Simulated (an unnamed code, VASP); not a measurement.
## Cross-check of CaF2 (Fm-3m) between VASP and the unnamed code

One calculation is typed for both programs; each brings its own data sets. How far apart do they land? The cell is taken from a series of runs on this material, whose earlier steps may have relaxed, scaled, displaced or heated it; both programs get it as it stands.

Method: plane waves, with VASP 6.6.1 beside it; HSE06 form with 20 % exact exchange, in the unnamed code.

## 1. The starting structure

It takes space group Fm-3m (No. 225, cubic). Conventional cell: a = 5.420 Å, b = 5.420 Å, c = 5.420 Å, α = 90.00°, β = 90.00°, γ = 90.00°. Nearest to Ca lie 8 F at 2.35 Å. Nearest to F lie 4 Ca at 2.35 Å. Farther neighbours and most contacts between anions are not listed.

As a file:

```cif
data_structure
_symmetry_space_group_name_H-M 'Fm-3m'
_symmetry_Int_Tables_number 225
_cell_length_a 5.4203
_cell_length_b 5.4203
_cell_length_c 5.4203
_cell_angle_alpha 90.000
_cell_angle_beta 90.000
_cell_angle_gamma 90.000
_cell_volume 159.25
loop_
_atom_site_label
_atom_site_type_symbol
_atom_site_symmetry_multiplicity
_atom_site_Wyckoff_symbol
_atom_site_fract_x
_atom_site_fract_y
_atom_site_fract_z
_atom_site_occupancy
Ca1 Ca 4 a 0.00000 0.00000 0.00000 1
F1 F 8 c 0.25000 0.25000 0.75000 1
```

## 2. The unnamed code: single point, HSE06 form with 20 % exact exchange

The unnamed code runs on its PAW soft_1 files.

A single point takes one fixed geometry, so differences don't come from the geometry; what else differs is listed under the comparison.

File input.yaml:

```yaml
crystal:
  lattice:
    - [0.0, 2.710151393, 2.710151393]
    - [2.710151393, 0.0, 2.710151393]
    - [2.710151393, 2.710151393, 0.0]
  atoms:
    - { symbol: Ca, position: [0.0, 0.0, 0.0] }
    - { symbol: F, position: [0.75, 0.75, 0.75] }
    - { symbol: F, position: [0.25, 0.25, 0.25] }
basis:
  ecutwfc: 420.0
  ecutrho_ratio: 4
  xc_grid: 2
  precision: f64
hamiltonian:
  xc: { preset: hse06, exx: 0.2 }
  pseudopotentials:
    kind: paw
    paw: { folder: soft_1, F: "soft_1/F.paw", Ca: "soft_1/Ca.paw" }
kpoints:
  mp_grid: { grid: [6, 6, 6] }
scf:
  occupations: { method: fixed }
output:
  eigenvalues: true
checkpoint:
  write: "../edges.a20.run"
  compress: false
  write_wavefunctions: true
  write_every: 100000
```

Launch:

```sh
$ dft run input.yaml --threads 32 --pin off --max-ram 84787MiB --backend cuda --events-out ev --progress --plain --runs-dir out --max-vram 78GiB
```

Numbers of over 12 decimals in the logs are rounded to 6 here.

The log of the run:

```text
Engine: dft, aarch64-unknown-linux-gnu
Pseudopotentials: kind: paw
Pseudopotential: Ca, paw, valence charge 10, recommended cutoff 420 eV (normal), soft_1/Ca.paw
Pseudopotential: F, paw, valence charge 7, recommended cutoff 420 eV (normal), soft_1/F.paw
Functional definition: unnamed
  parameter a_1 = 0.2
  parameter omega_1 = 0.207870/angstrom
  exchange = pbe_x + (-a_1)*pbe_x_sr(omega_1) + a_1*exact_x_sr(omega_1)
  correlation = pbe_c
davidson cushion auto → on  (no smearing: the cushion is to keep the highest requested band from converging to the state above it; pin scf.eigensolver.cushion to override)
device memory: the entry about to start is reckoned to put 0.5 GiB on a device that reports 176.3 GiB free (of which the cap on the GPU budget leaves the run 78.0 GiB)
GPU FFT provider: cuFFT
GPU libraries: cuBLAS 13.8.1, cuFFT 12.4.0, cuSOLVER 12.3.2
Crystal: 3 atoms, lattice volume = 39.812 Å³
Basis set: ecut = 420 eV, 749 PW (Γ), exchange–correlation on 54×54×54 points (8 copies of the dense FFT grid, shifted against one another)
Bands: 16, of which v1, the nominal top of the filled ones, is band 12 counted from 1 (11 counted from 0)
Symmetry: 48 space group operations
Space group: Fm-3m (ITA 225), of the structure as read, at distance tolerance 3.4e-5 Å
k-points: 16 of 216
Non-local potential: Ca, projectors of the file, l = 0: 3, l = 1: 2, l = 2: 2
Non-local potential: F, projectors of the file, l = 0: 2, l = 1: 2, l = 2: 1
PAW form: soft (Blöchl's): semilocal exchange-correlation on the pseudo side does not see the compensation charge
PAW frozen core: Ca, regenerated for the run's functional, and the local potential with it (the file was generated under x = pbe(κ = 0.804, μ = 0.219515), c = pbe(β = 0.066725))
PAW frozen core: F, regenerated for the run's functional, and the local potential with it (the file was generated under x = pbe(κ = 0.804, μ = 0.219515), c = pbe(β = 0.066725))
PAW one-centre angular grid: Ca, 110 points (default); XC on 64 Gauss nodes
PAW one-centre angular grid: F, 110 points (default); XC on 64 Gauss nodes
Initial density: superposition of atomic densities (chi_scale 0.1, normalization cell, long waves kept (reshape's long-wave potential 0.00 eV rms))
Initial wavefunctions: pseudopotential atomic-orbital guess
GPU buffer pool allocated for 19683 grid points (all kernels)
GPU transforms: local potential and band sums: pruned to the plane-wave sphere, on 25×25×25
Functional: x = pbe(κ = 0.804, μ = 0.219515), c = pbe(β = 0.066725), warm-up for x = pbe(κ = 0.804, μ = 0.219515) + 0.2 (exact − pbe) at short range (hse, ω = 0.207870 Å⁻¹), c = pbe(β = 0.066725)
SCF iter   1: F=—  HF=-3442.709078 eV  |Δ(HF+E_count)|=         —  Δρ=1.57e-1  dr2=9.71e0  Hψ=991
preconditioner: auto → none  [insulator: Δε(μ)=4.368 eV  Ē_g=15.972 eV  n_scr=14 (ndim 8)  ℏωp=27.6 eV  f_vac=0.000]
SCF iter   2: F=—  HF=-3440.661054 eV  |Δ(HF+E_count)|=    2.05e0  Δρ=1.12e-1  dr2=3.17e0  Hψ=822
iter 3 solved again at ethr=3.96e-4 eV; its pass at ethr=1.32e-2 eV (dr2=9.51e-2 eV) is discarded
SCF iter   3: F=—  HF=-3439.761159 eV  |Δ(HF+E_count)|=   9.00e-1  Δρ=1.53e-2  dr2=9.22e-2  Hψ=1321
SCF iter   4: F=—  HF=-3439.787737 eV  |Δ(HF+E_count)|=   2.66e-2  Δρ=5.97e-3  dr2=8.69e-3  Hψ=627
SCF iter   5: F=-3439.794175 eV  HF=-3439.794669 eV  |Δ(HF+E_count)|=   6.93e-3  Δρ=1.37e-3  dr2=5.63e-4  Hψ=754
SCF 1 stopped early in 5 iterations: F = -3439.794175 eV  dr2 = 5.63e-4
  greatest PAW one-centre occupation: 0.995 electrons in one spin orbital (limit 2), on the Ca atom at site 0 (counted from 0), in its partial waves of l = 0
device memory: the entry about to start is reckoned to put 1.2 GiB on a device that reports 182.8 GiB free (of which the cap on the GPU budget leaves the run 78.0 GiB)
GPU FFT provider: cuFFT
GPU libraries: cuBLAS 13.8.1, cuFFT 12.4.0, cuSOLVER 12.3.2
Initial density: handed on by an earlier stage of this run
Initial wavefunctions: those handed on with the density
GPU buffer pool allocated for 19683 grid points (all kernels)
GPU transforms: local potential and band sums: pruned to the plane-wave sphere, on 25×25×25
Functional: x = pbe(κ = 0.804, μ = 0.219515) + 0.2 (exact − pbe) at short range (hse, ω = 0.207870 Å⁻¹), c = pbe(β = 0.066725)
Exchange kernel: α = 0.2000, screened, ω = 0.2079 Å⁻¹, Wigner–Seitz truncation, v(0) = 1046.3880 eV·Å³, q-mesh 6×6×6, nearest image of the exchange supercell L = 23.00 Å, pair-density grid 15×15×15, without the augmentation charges, whose exchange is taken in its separable form by FFT convolution over the k-point mesh (sized by the pseudopotential files, 24×24×24 at the most), smooth part of the exact exchange by den
Frozen-core exchange: fock
SCF iter   1: F=—  HF=-3440.244742 eV  |Δ(HF+E_count)|=         —  Δρ=8.95e-3  dr2=4.08e-2  Hψ=1090
preconditioner: auto → none  [insulator: Δε(μ)=9.235 eV  Ē_g=21.153 eV  n_scr=14 (ndim 8)  ℏωp=27.6 eV  f_vac=0.112]
SCF iter   2: F=—  HF=-3440.231884 eV  |Δ(HF+E_count)|=   1.29e-2  Δρ=2.58e-3  dr2=3.25e-3  Hψ=875
SCF iter   3: F=—  HF=-3440.234849 eV  |Δ(HF+E_count)|=   2.96e-3  Δρ=7.23e-4  dr2=2.16e-4  Hψ=799
SCF iter   4: F=—  HF=-3440.234770 eV  |Δ(HF+E_count)|=   7.84e-5  Δρ=2.28e-4  dr2=2.50e-5  Hψ=713
SCF iter   5: F=-3440.234812 eV  HF=-3440.234816 eV  |Δ(HF+E_count)|=   4.55e-5  Δρ=1.67e-4  dr2=4.40e-6  Hψ=715
SCF 2 stopped early in 5 iterations: F = -3440.234812 eV  dr2 = 4.40e-6
  greatest PAW one-centre occupation: 0.996 electrons in one spin orbital (limit 2), on the Ca atom at site 0 (counted from 0), in its partial waves of l = 0
hybrid outer 1: dexx = +4.689e-3 eV, tail = 1.58e-5 eV
GPU FFT provider: cuFFT
GPU libraries: cuBLAS 13.8.1, cuFFT 12.4.0, cuSOLVER 12.3.2
GPU buffer pool allocated for 19683 grid points (all kernels)
GPU transforms: local potential and band sums: pruned to the plane-wave sphere, on 25×25×25
Exchange kernel: α = 0.2000, screened, ω = 0.2079 Å⁻¹, Wigner–Seitz truncation, v(0) = 1046.3880 eV·Å³, q-mesh 6×6×6, nearest image of the exchange supercell L = 23.00 Å, pair-density grid 15×15×15, without the augmentation charges, whose exchange is taken in its separable form by FFT convolution over the k-point mesh (sized by the pseudopotential files, 24×24×24 at the most), smooth part of the exact exchange by den
Frozen-core exchange: fock
SCF iter   1: F=—  HF=-3440.234892 eV  |Δ(HF+E_count)|=         —  Δρ=8.25e-5  dr2=1.36e-6  Hψ=612
preconditioner: auto → none  [insulator: Δε(μ)=9.091 eV  Ē_g=20.988 eV  n_scr=14 (ndim 8)  ℏωp=27.6 eV  f_vac=0.127]
iter 2 solved again at ethr=1.50e-10 eV; its pass at ethr=5.57e-9 eV (dr2=3.59e-8 eV) is discarded
SCF iter   2: F=-3440.234891 eV  HF=-3440.234891 eV  |Δ(HF+E_count)|=   2.76e-7  Δρ=1.54e-5  dr2=4.97e-8  Hψ=1352
SCF 3 converged in 2 iterations: F = -3440.234891 eV  dr2 = 4.97e-8
hybrid outer 2: dexx = +1.944e-7 eV, tail = 1.06e-7 eV, Δε = 1.78e-3 eV (about 2.01e-4 eV left of the loop's levels)
hybrid SCF converged: 2 outer / 7 inner (+5 warm-up), last move |dexx| = 1.94e-7 eV, tail = 1.06e-7 eV
Stability not checked: this state was not tested for a lower state beside it, because the functional holds exact exchange (a hybrid, or Hartree-Fock), whose exchange loop this test does not read (fock_operator; see scf.lower_state_search)
Free energy (F): -3440.234892 eV
Frozen-core exchange: fock
Harris-Foulkes:  -3440.234892 eV  (|F-HF|=5.59e-9)
Internal energy: -3440.234892 eV  (E = F + TS)
E sigma→0 (E₀):  -3440.234892 eV
Fermi energy:    2.271660 eV
--- Per-component energies (eV) ---
  E_band       = -223.020323
  E_kinetic    = 655.562049
  E_local      = -1783.730185  (includes V_loc(G=0)·N_el)
  E_nonlocal   = 261.963489
  E_hartree    = 633.120046
  E_xc         = -238.823007
  E_vxc        = -300.063026  (∫ρ·V_xc dr)
  E_exx        = -65.962706  (= α·E_x^exact, valence–valence)
  E_paw        = -1256.239985  (= ΣΔE_a)
  E_vpaw       = -191.071339  (= ΣTr[D̂ρ^β])
  E_aug_tail   = 0.001393  (compensation charges beyond the density's cutoff)
  E_ewald      = -1645.955681
  E_core_change = -0.170306  (= ΣΔE_core)
  E_smearing   = -0.000000  (= −TS)
  E_closure    = -0.000000  (closes the sum)
  Σ components = -3440.234892   (vs F -3440.234892, Δ=0.00e0)
--- Band table (eV; the first three rows and the last of 16) ---
  k-point 0: bands = [... 8 lower, 0.0186, 2.0021, 2.0021, 2.0021, 11.3633, 13.6386, 13.6386, 15.9609]
  k-point 1: bands = [... 8 lower, 0.2537, 1.6964, 1.8726, 1.8726, 12.0529, 13.6971, 13.6971, 15.6914]
  k-point 2: bands = [... 8 lower, 0.7085, 1.1777, 1.5782, 1.5782, 13.3616, 13.8155, 13.8155, 15.3596]
  k-point 15: bands = [... 8 lower, 0.8306, 1.5173, 1.9551, 2.2051, 12.5798, 14.2466, 14.4211, 14.8633]
```

Wall time 2.6 s (1 × NVIDIA GB200 (shared by up to 2 runs) with 32 threads of Arm Neoverse V2, shared host); peak memory 1.1 GiB.

## 3. VASP: single point, HSE06 form with 20 % exact exchange

The same cell, functional and mesh now go to VASP, with its own data sets.

Lines of VASP's logs that name or quote its potential files are left out.

The run reads the wave functions of an earlier VASP run, which isn't shown here.

File INCAR:

```
SYSTEM = CaF2
PREC = Accurate
ENCUT = 520
EDIFF = 1E-06
NELM = 100
ISMEAR = 0
SIGMA = 0.01
LREAL = .FALSE.
ALGO = Normal
LHFCALC = .TRUE.
AEXX = 0.2
GGA = PE
HFSCREEN = 0.208
LASPH = .TRUE.
NBANDS = 18
PRECFOCK = Fast
LORBIT = 11
LWAVE = .FALSE.
LCHARG = .FALSE.
KPAR = 8
ISIF = 2
```

File POSCAR:

```
CaF2
1.0
    0.0000000000      2.7101513930      2.7101513930
    2.7101513930      0.0000000000      2.7101513930
    2.7101513930      2.7101513930      0.0000000000
Ca F
1 2
Direct
    0.0000000000      0.0000000000      0.0000000000
    0.7500000000      0.7500000000      0.7500000000
    0.2500000000      0.2500000000      0.2500000000
```

File KPOINTS:

```
Automatic mesh
0
Gamma
6 6 6
0 0 0
```

The projector-augmented-wave data sets are Ca_sv and F (PBE family, release 64).

Launch:

```sh
$ mpirun -np 8 vasp_std
```

The log of the run:

```text
[banner, memory and clock lines left out]
running    8 mpi-ranks, on    1 nodes
 distrk:  each k-point on    1 cores,    8 groups
 distr:  one band on    1 cores,    1 groups

 POSCAR found type information on POSCAR CaF
 POSCAR found :  2 types and       3 ions
|                                                                             |
|           W    W    AA    RRRRR   N    N  II  N    N   GGGG   !!!           |
|           W    W   A  A   R    R  NN   N  II  NN   N  G    G  !!!           |
|           W    W  A    A  R    R  N N  N  II  N N  N  G       !!!           |
|           W WW W  AAAAAA  RRRRR   N  N N  II  N  N N  G  GGG   !            |
|           WW  WW  A    A  R   R   N   NN  II  N   NN  G    G                |
|           W    W  A    A  R    R  N    N  II  N    N   GGGG   !!!           |
|                                                                             |
|     For optimal performance we recommend to set                             |
|       NCORE = 2 up to number-of-cores-per-socket                            |
|     NCORE specifies how many cores store one orbital (NPAR=cpu/NCORE).      |
|     This setting can greatly improve the performance of VASP for DFT.       |
|     The default, NCORE=1 might be grossly inefficient on modern             |
|     multi-core architectures or massively parallel machines. Do your        |
|     Unfortunately you need to use the default for GW and RPA                |
|     calculations (for HF NCORE is supported but not extensively tested      |
|     yet).                                                                   |
|                                                                             |

 LDA part: xc-table for (Slater+PW92), standard interpolation
 found WAVECAR, reading the header
 POSCAR, INCAR and KPOINTS ok, starting setup
 FFT: planning ... GRIDC
 FFT: planning ... GRID_SOFT
 FFT: planning ... GRID
 reading WAVECAR
 the WAVECAR file was read successfully
 initial charge from wavefunction
 entering main loop
       N       E                     dE             d eps       ncg     rms          rms(c)
DAV:   1    -0.199235127389E+02   -0.19924E+02   -0.31912E-01   688   0.613E+00    0.553E-01
DAV:   2    -0.199173194131E+02    0.61933E-02   -0.31032E-02   640   0.190E+00    0.255E-01
DAV:   3    -0.199165028755E+02    0.81654E-03   -0.58465E-03   696   0.649E-01    0.195E-01
DAV:   4    -0.199162191452E+02    0.28373E-03   -0.50420E-04   800   0.199E-01    0.112E-01
DAV:   5    -0.199160964356E+02    0.12271E-03   -0.11329E-04   704   0.103E-01    0.565E-02
DAV:   6    -0.199160602761E+02    0.36160E-04   -0.16451E-05   762   0.466E-02    0.323E-02
DAV:   7    -0.199160484529E+02    0.11823E-04   -0.48868E-06   726   0.253E-02    0.195E-02
DAV:   8    -0.199160452152E+02    0.32377E-05   -0.21347E-06   644   0.159E-02    0.119E-02
DAV:   9    -0.199160445468E+02    0.66841E-06   -0.78108E-07   518   0.977E-03
   1 F= -.19916045E+02 E0= -.19916045E+02  d E =-.221342E-25
```

From OUTCAR (step 3):

```text
ion  position               nearest neighbor table
   1  0.000  0.000  0.000-   2 2.35   2 2.35   2 2.35   3 2.35   3 2.35   3 2.35   3 2.35   2 2.35

  LATTYP: Found a face centered cubic cell.
 ALAT       =     5.4203027860

 Subroutine GETGRP returns: Found 48 space group operations
 (whereof 48 operations were pure point group operations)

The static configuration has the point symmetry O_h .

 Found     16 irreducible k-points:

   k-points           NKPTS =     16   k-points in BZ     NKDIM =    216   number of bands    NBANDS=     18

   dimension x,y,z NGX =    30 NGY =   30 NGZ =   30
   dimension x,y,z NGXF=    60 NGYF=   60 NGZF=   60

   ENCUT  =  520.0 eV  38.22 Ry    6.18 a.u.   7.13  7.13  7.13*2*pi/ulx,y,z

   NELECT =      24.0000    total number of electrons

 k-points in reciprocal lattice and weights: Automatic mesh
   0.00000000  0.00000000  0.00000000       0.005
   0.16666667  0.00000000  0.00000000       0.037
   0.33333333  0.00000000  0.00000000       0.037
   0.50000000  0.00000000  0.00000000       0.019
   0.16666667  0.16666667  0.00000000       0.028
   0.33333333  0.16666667  0.00000000       0.111
   0.50000000  0.16666667  0.00000000       0.111
  -0.33333333  0.16666667  0.00000000       0.111
  -0.16666667  0.16666667  0.00000000       0.056
[...]
-0.33333333  0.33333333  0.16666667       0.111
  -0.33333333  0.50000000  0.16666667       0.056

  exchange ACFDT corr.  =         0.00000000  see jH, gK, PRB 81, 115126

 average (electrostatic) potential at core
       1 -41.6512       2 -70.9106       3 -70.9106

 E-fermi :  -2.0524

 k-point     1 :       0.0000    0.0000    0.0000
  band No.  band energies     occupation
    ...
      8      -4.3815      2.00000
      9      -4.3815      2.00000
     10      -2.3932      2.00000
     11      -2.3932      2.00000
     12      -2.3931      2.00000
     13       6.9407      0.00000
     14       9.2441      0.00000
     15       9.2441      0.00000
     16      11.5729      0.00000
     17      11.5729      0.00000
    ...

 k-point     2 :       0.1667    0.0000    0.0000
  band No.  band energies     occupation
    ...
      8      -4.2499      2.00000
      9      -4.1446      2.00000
     10      -2.7009      2.00000
     11      -2.5229      2.00000
     12      -2.5228      2.00000
     13       7.6318      0.00000
     14       9.3027      0.00000
     15       9.3027      0.00000
     16      11.3033      0.00000
     17      11.4947      0.00000
    ...

 k-point     3 :       0.3333    0.0000    0.0000
  band No.  band energies     occupation
    ...
      8      -3.9415      2.00000
      9      -3.6875      2.00000
     10      -3.2223      2.00000
     11      -2.8171      2.00000
     12      -2.8170      2.00000
     13       8.9475      0.00000
     14       9.4213      0.00000
     15       9.4213      0.00000
     16      10.9662      0.00000
     17      11.3394      0.00000
    ...

  Total        0.7825191      0.7825191      0.7825191      0.0000000      0.0000000      0.0000000
  in kB       31.4916115     31.4916115     31.4916115      0.0000000      0.0000000      0.0000000
  external PRESSURE =      31.4916115 kB  Pullay stress =       0.0000000 kB

  energy-cutoff  :      520.00
  volume of cell :       39.81
      direct lattice vectors                 reciprocal lattice vectors
     0.000000000  2.710151393  2.710151393    -0.184491538  0.184491538  0.184491538
     2.710151393  0.000000000  2.710151393     0.184491538 -0.184491538  0.184491538
     2.710151393  2.710151393  0.000000000     0.184491538  0.184491538 -0.184491538

 POSITION                                       TOTAL-FORCE (eV/Angst)
 -----------------------------------------------------------------------------------
      0.00000      0.00000      0.00000        -0.000000      0.000000     -0.000000
      4.06523      4.06523      4.06523         0.000000      0.000000      0.000000
      1.35508      1.35508      1.35508        -0.000000     -0.000000     -0.000000
 -----------------------------------------------------------------------------------
    total drift:                                0.000000      0.000000      0.000000

  FREE ENERGIE OF THE ION-ELECTRON SYSTEM (eV)
  ---------------------------------------------------
  free  energy   TOTEN  =       -19.9160445468 eV

  energy  without entropy=      -19.9160445468  energy(sigma->0) =      -19.91604455

 total charge
# of ion       s       p       d       tot
------------------------------------------
    1        2.019   5.876   0.196   8.092
    2        1.740   4.426   0.000   6.166
    3        1.740   4.426   0.000   6.166
--------------------------------------------------
tot          5.500  14.728   0.196  20.424

[... 3 further parts left out ...]
```

The run ends at a pressure of 3.15 GPa.

## 4. Differences

Known differences besides the potentials themselves: exact exchange at q = 0 is treated differently, which shows on coarse meshes; VASP keeps PBE cores, the unnamed code makes them for the functional; fixed occupations in the unnamed code, narrow Gaussian smearing in VASP; the cutoff is 420 eV in the unnamed code and 520 eV in VASP; VASP takes a coarser grid for exact exchange (PRECFOCK = Fast). Total energies have different zeros and are not compared.

Compared:

```csv
quantity,unnamed code,VASP,difference
gap on the k mesh (eV),9.092,9.064,+0.028
```

A gap on the mesh is an upper bound, since the band edges may lie between its points.

## 5. Results

```json
{
  "difference in gap on the k mesh (single point, HSE06 form with 20 % exact exchange)": "0.028 eV"
}
```

In words: The difference in gap on the k mesh is 0.028 eV (single point, HSE06 form with 20 % exact exchange), within the 0.08 eV picked in this series as the mark of a large difference. Such differences can come from data sets, numerical settings and the points named under the comparisons, not from the functional's error against experiment.

[Lines on the potential files, build, host, timing and source positions are cut from VASP's logs without a mark.]

[Logs are printed without paths, hosts, clocks, repeated set-up lines and the standing remarks that a program may print on its own settings, such as how far it seeks lower states.]

[Hosts, paths, dates, database ids (printed as entryN), source tags and the programs' standing remarks are cut or masked in the printed files.]

[VASP runs that did not converge can be left out without a line of their own.]
